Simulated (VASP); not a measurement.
# TcN2 (Fm-3m) in VASP: vibrations by perturbation theory with PBEsol

Aim: the vibrations by perturbation theory of TcN2 with PBEsol.

Everything below comes from runs of VASP 6.6.1. Logs are shortened: lines on timing, memory, paths and dates and some standing lists are left out, and cuts for length are marked.

### Step 1. The cell of the first run

It takes space group Fm-3m (No. 225, cubic). Conventional cell: a = 4.813 Å, b = 4.813 Å, c = 4.813 Å, α = 90.00°, β = 90.00°, γ = 90.00°. Tc (site symmetry m-3m) has 8 N at 2.08 Å within 2.8 Å. Within 2.8 Å of N (site symmetry -43m) lie 4 Tc at 2.08 Å and 6 N at 2.41 Å.

### Step 2. Vibrations by perturbation theory, PBEsol

Input file INCAR:

```
SYSTEM = TcN2
ALGO     = Normal         ! electronic algorithm
EDIFF    = 1E-8           ! SCF threshold, eV
ENCUT    = 520            ! plane-wave cutoff, eV
GGA      = PS             ! functional
IBRION   = 8              ! ionic algorithm
ISIF     = 2              ! what is computed and relaxed
ISMEAR   = 0              ! smearing method
LASPH    = .True.         ! aspherical terms in the spheres
LCHARG   = .True.         ! write CHGCAR
LREAL    = .False.        ! projectors in reciprocal space
LWAVE    = .False.        ! write WAVECAR
NBANDS   = 18             ! bands
NELM     = 100            ! most SCF steps
NSW      = 1              ! ionic steps
PREC     = Accurate       ! precision mode
SIGMA    = 0.15           ! smearing width, eV
```

Input file KPOINTS:

```
k-points
0
Gamma
  16 16 16
  0 0 0
```

Input file POSCAR:

```
TcN2
1.0
    0.0000000000      2.4064323475      2.4064323475
    2.4064323475      0.0000000000      2.4064323475
    2.4064323475      2.4064323475      0.0000000000
Tc N
1 2
Direct
    0.0000000000      0.0000000000      0.0000000000
    0.7500000000      0.7500000000      0.7500000000
    0.2500000000      0.2500000000      0.2500000000
```

Potentials or basis: VASP PAW PBE potentials, release 64 (Tc_pv, N).

Command:

```
$ cat potpaw_PBE.64/Tc_pv/POTCAR potpaw_PBE.64/N/POTCAR > POTCAR
$ mpirun -np 1 vasp_std > vasp.out
```

OUTCAR:

```text
SYSTEM = TcN2
   EDIFF = 1E-8
   ENCUT = 520
   GGA = PS
   IBRION = 8
   ISIF = 2
   ISMEAR = 0
   LASPH = .True.
   LREAL = .False.
   NELM = 100
   NSW = 1
   PREC = Accurate

 ion  position               nearest neighbor table
   1  0.000  0.000  0.000-   2 2.08   2 2.08   2 2.08   2 2.08   3 2.08   3 2.08   3 2.08   3 2.08

   2  0.750  0.750  0.750-   1 2.08   1 2.08   1 2.08   1 2.08
   3  0.250  0.250  0.250-   1 2.08   1 2.08   1 2.08   1 2.08

  LATTYP: Found a face centered cubic cell.
 ALAT       =     4.8128646950

  Lattice vectors:

 A1 = (   0.0000000000,   2.4064323475,   2.4064323475)
 A2 = (   2.4064323475,   0.0000000000,   2.4064323475)
 A3 = (   2.4064323475,   2.4064323475,   0.0000000000)

Analysis of symmetry for initial positions (statically):
=====================================================================
 Subroutine PRICEL returns:
 Original cell was already a primitive cell.

 Routine SETGRP: Setting up the symmetry group for a
 face centered cubic supercell.

 Subroutine GETGRP returns: Found 48 space group operations
 (whereof 48 operations were pure point group operations)
 out of a pool of 48 trial point group operations.

The static configuration has the point symmetry O_h .

Analysis of symmetry for dynamics (positions and initial velocities):
=====================================================================
 Subroutine PRICEL returns:
 Original cell was already a primitive cell.

 Routine SETGRP: Setting up the symmetry group for a
 face centered cubic supercell.

 Subroutine GETGRP returns: Found 48 space group operations
 (whereof 48 operations were pure point group operations)
 out of a pool of 48 trial point group operations.

[... 682 lines left out ...]
     2.406432348  0.000000000  2.406432348     0.207776462 -0.207776462  0.207776462
     2.406432348  2.406432348  0.000000000     0.207776462  0.207776462 -0.207776462

 POSITION                                       TOTAL-FORCE (eV/Angst)
 -----------------------------------------------------------------------------------
      0.00000      0.00000      0.00000        -0.000000     -0.000000     -0.000000
      3.60965      3.60965      3.60965         0.000000      0.000000      0.000000
      1.20322      1.20322      1.20322         0.000000     -0.000000     -0.000000
 -----------------------------------------------------------------------------------
    total drift:                               -0.000000     -0.000000      0.000000

  FREE ENERGIE OF THE ION-ELECTRON SYSTEM (eV)
  ---------------------------------------------------
  free  energy   TOTEN  =       -26.5852556965 eV

  energy  without entropy=      -26.5519100696  energy(sigma->0) =      -26.56858288

[... ionic steps 2 to 3 ...]

--------------------------------------- Ionic step        4  -------------------------------------------

------------------------ aborting loop because EDIFF is reached ----------------------------------------

[... ionic steps 5 to 6 ...]

--------------------------------------- Ionic step        7  -------------------------------------------

 Free energy of the ion-electron system (eV)
  ---------------------------------------------------
  ---------------------------------------------------
  free energy    TOTEN  =        -0.22989629 eV

  energy without entropy =       -0.22989629

------------------------ aborting loop because EDIFF is reached ----------------------------------------

 INTERNAL STRAIN TENSOR  FOR ION    2  DIRECTION 1   (eV/Angst):
 -----------------------------------------------------------------------------
     0.00816  0.00000 -0.00000
     0.00000 -0.00445 12.32095
    -0.00000 12.32095 -0.00445

 INTERNAL STRAIN TENSOR FOR ION    3 for displacements in x,y,z  (eV/Angst):
          X           Y           Z          XY          YZ          ZX
  --------------------------------------------------------------------------------
  x    -0.00000    -0.00000    -0.00000    -0.00000   -12.32095    -0.00000
  y     0.00000    -0.00000     0.00000     0.00000     0.00000   -12.32095
  z     0.00000     0.00000    -0.00000   -12.32095     0.00000    -0.00000

 SECOND DERIVATIVES (NOT SYMMETRIZED)
 ------------------------------------
               1X          1Y          1Z          2X          2Y          2Z          3X          3Y          3Z
  1X     8.111445    0.000000    0.000000   -4.055722    0.000000    0.000000   -4.055722    0.000000    0.000000
  1Y     0.000000    8.111445    0.000000    0.000000   -4.055722    0.000000    0.000000   -4.055722    0.000000
  1Z     0.000000    0.000000    8.111445    0.000000    0.000000   -4.055722    0.000000    0.000000   -4.055722
  2X    -4.059428    0.000000    0.000000   -6.100502    0.000000    0.000000   10.159930    0.000000    0.000000
  2Y     0.000000   -4.059428   -0.000000    0.000000   -6.100502    0.000000    0.000000   10.159930    0.000000
  2Z     0.000000   -0.000000   -4.059428    0.000000    0.000000   -6.100502    0.000000    0.000000   10.159930
  3X    -4.059428    0.000000    0.000000   10.159930    0.000000    0.000000   -6.100502    0.000000    0.000000
  3Y     0.000000   -4.059428   -0.000000    0.000000   10.159930    0.000000    0.000000   -6.100502    0.000000
  3Z     0.000000   -0.000000   -4.059428    0.000000    0.000000   10.159930    0.000000    0.000000   -6.100502

 Eigenvectors and eigenvalues of the dynamical matrix
 ----------------------------------------------------

   1 f  =   16.847569 THz   105.856399 2PiTHz  561.974414 cm-1    69.675916 meV
             X         Y         Z           dx          dy          dz
      0.000000  0.000000  0.000000     0.000000    0.000000   -0.000000
      3.609649  3.609649  3.609649    -0.707056    0.008460    0.000000
      1.203216  1.203216  1.203216     0.707056   -0.008460    0.000000
[... 43 lines left out ...]
   9 f/i=    9.534393 THz    59.906361 2PiTHz  318.033131 cm-1    39.431065 meV
             X         Y         Z           dx          dy          dz
      0.000000  0.000000  0.000000    -0.466692    0.051317   -0.007501
      3.609649  3.609649  3.609649     0.620484   -0.068228    0.009973
      1.203216  1.203216  1.203216     0.620484   -0.068228    0.009973

--------------------------------------------------------------------------------------------------------

 ELASTIC MODULI CONTR FROM IONIC RELAXATION (kBar)
 Direction    XX          YY          ZZ          XY          YZ          ZX
 --------------------------------------------------------------------------------
 XX          -0.0000      0.0000     -0.0000      0.0000     -0.0000      0.0000
 YY           0.0000     -0.0000      0.0000      0.0000     -0.0000     -0.0000
 ZZ          -0.0000      0.0000     -0.0000     -0.0000     -0.0000      0.0000
 XY           0.0000      0.0000     -0.0000  -1073.3621      0.0000     -0.0000
 YZ          -0.0000     -0.0000     -0.0000      0.0000  -1073.3621     -0.0000
 ZX           0.0000     -0.0000      0.0000     -0.0000     -0.0000  -1073.3621
 --------------------------------------------------------------------------------
```

stdout:

```text
POSCAR found type information on POSCAR TcN
 POSCAR found :  2 types and       3 ions
 scaLAPACK will be used
 -----------------------------------------------------------------------------
|                                                                             |
|                                                                             |
|     You enforced a specific xc type in the INCAR file but a different       |
|     I HOPE YOU KNOW WHAT YOU ARE DOING!                                     |
|                                                                             |
 -----------------------------------------------------------------------------

 LDA part: xc-table for (Slater+PW92), standard interpolation
 POSCAR, INCAR and KPOINTS ok, starting setup
 FFT: planning ... GRIDC
 FFT: planning ... GRID_SOFT
 FFT: planning ... GRID
 WAVECAR not read
 entering main loop
 Linear response reoptimize wavefunctions to high precision
 Linear response DOF=           2
 Linear response progress:
 first order change of Fermi-energy  -0.14744E-02
 force on displaced ion       1 direction 1 :   8.111   0.000   0.000
 Linear response progress:
 first order change of Fermi-energy  -0.11456E-04
 force on displaced ion       2 direction 1 :  -6.101   0.000   0.000
 Linear response finished
```

It took 6 min on 1 thread of Intel Xeon 6975P-C (Granite Rapids), shared host; peak memory 0.69 GiB.

What came out:

| Property | Result |
| --- | --- |
| Highest phonon frequency at Γ | 562 cm⁻¹ |
| Most unstable mode | 318i cm⁻¹ |

Phonon frequencies in cm⁻¹ (negative: imaginary):
```csv
q point,frequencies
"(0.000, 0.000, 0.000)",-318 -318 -318 0 0 0 562 562 562
```

Caveat: some modes are imaginary.
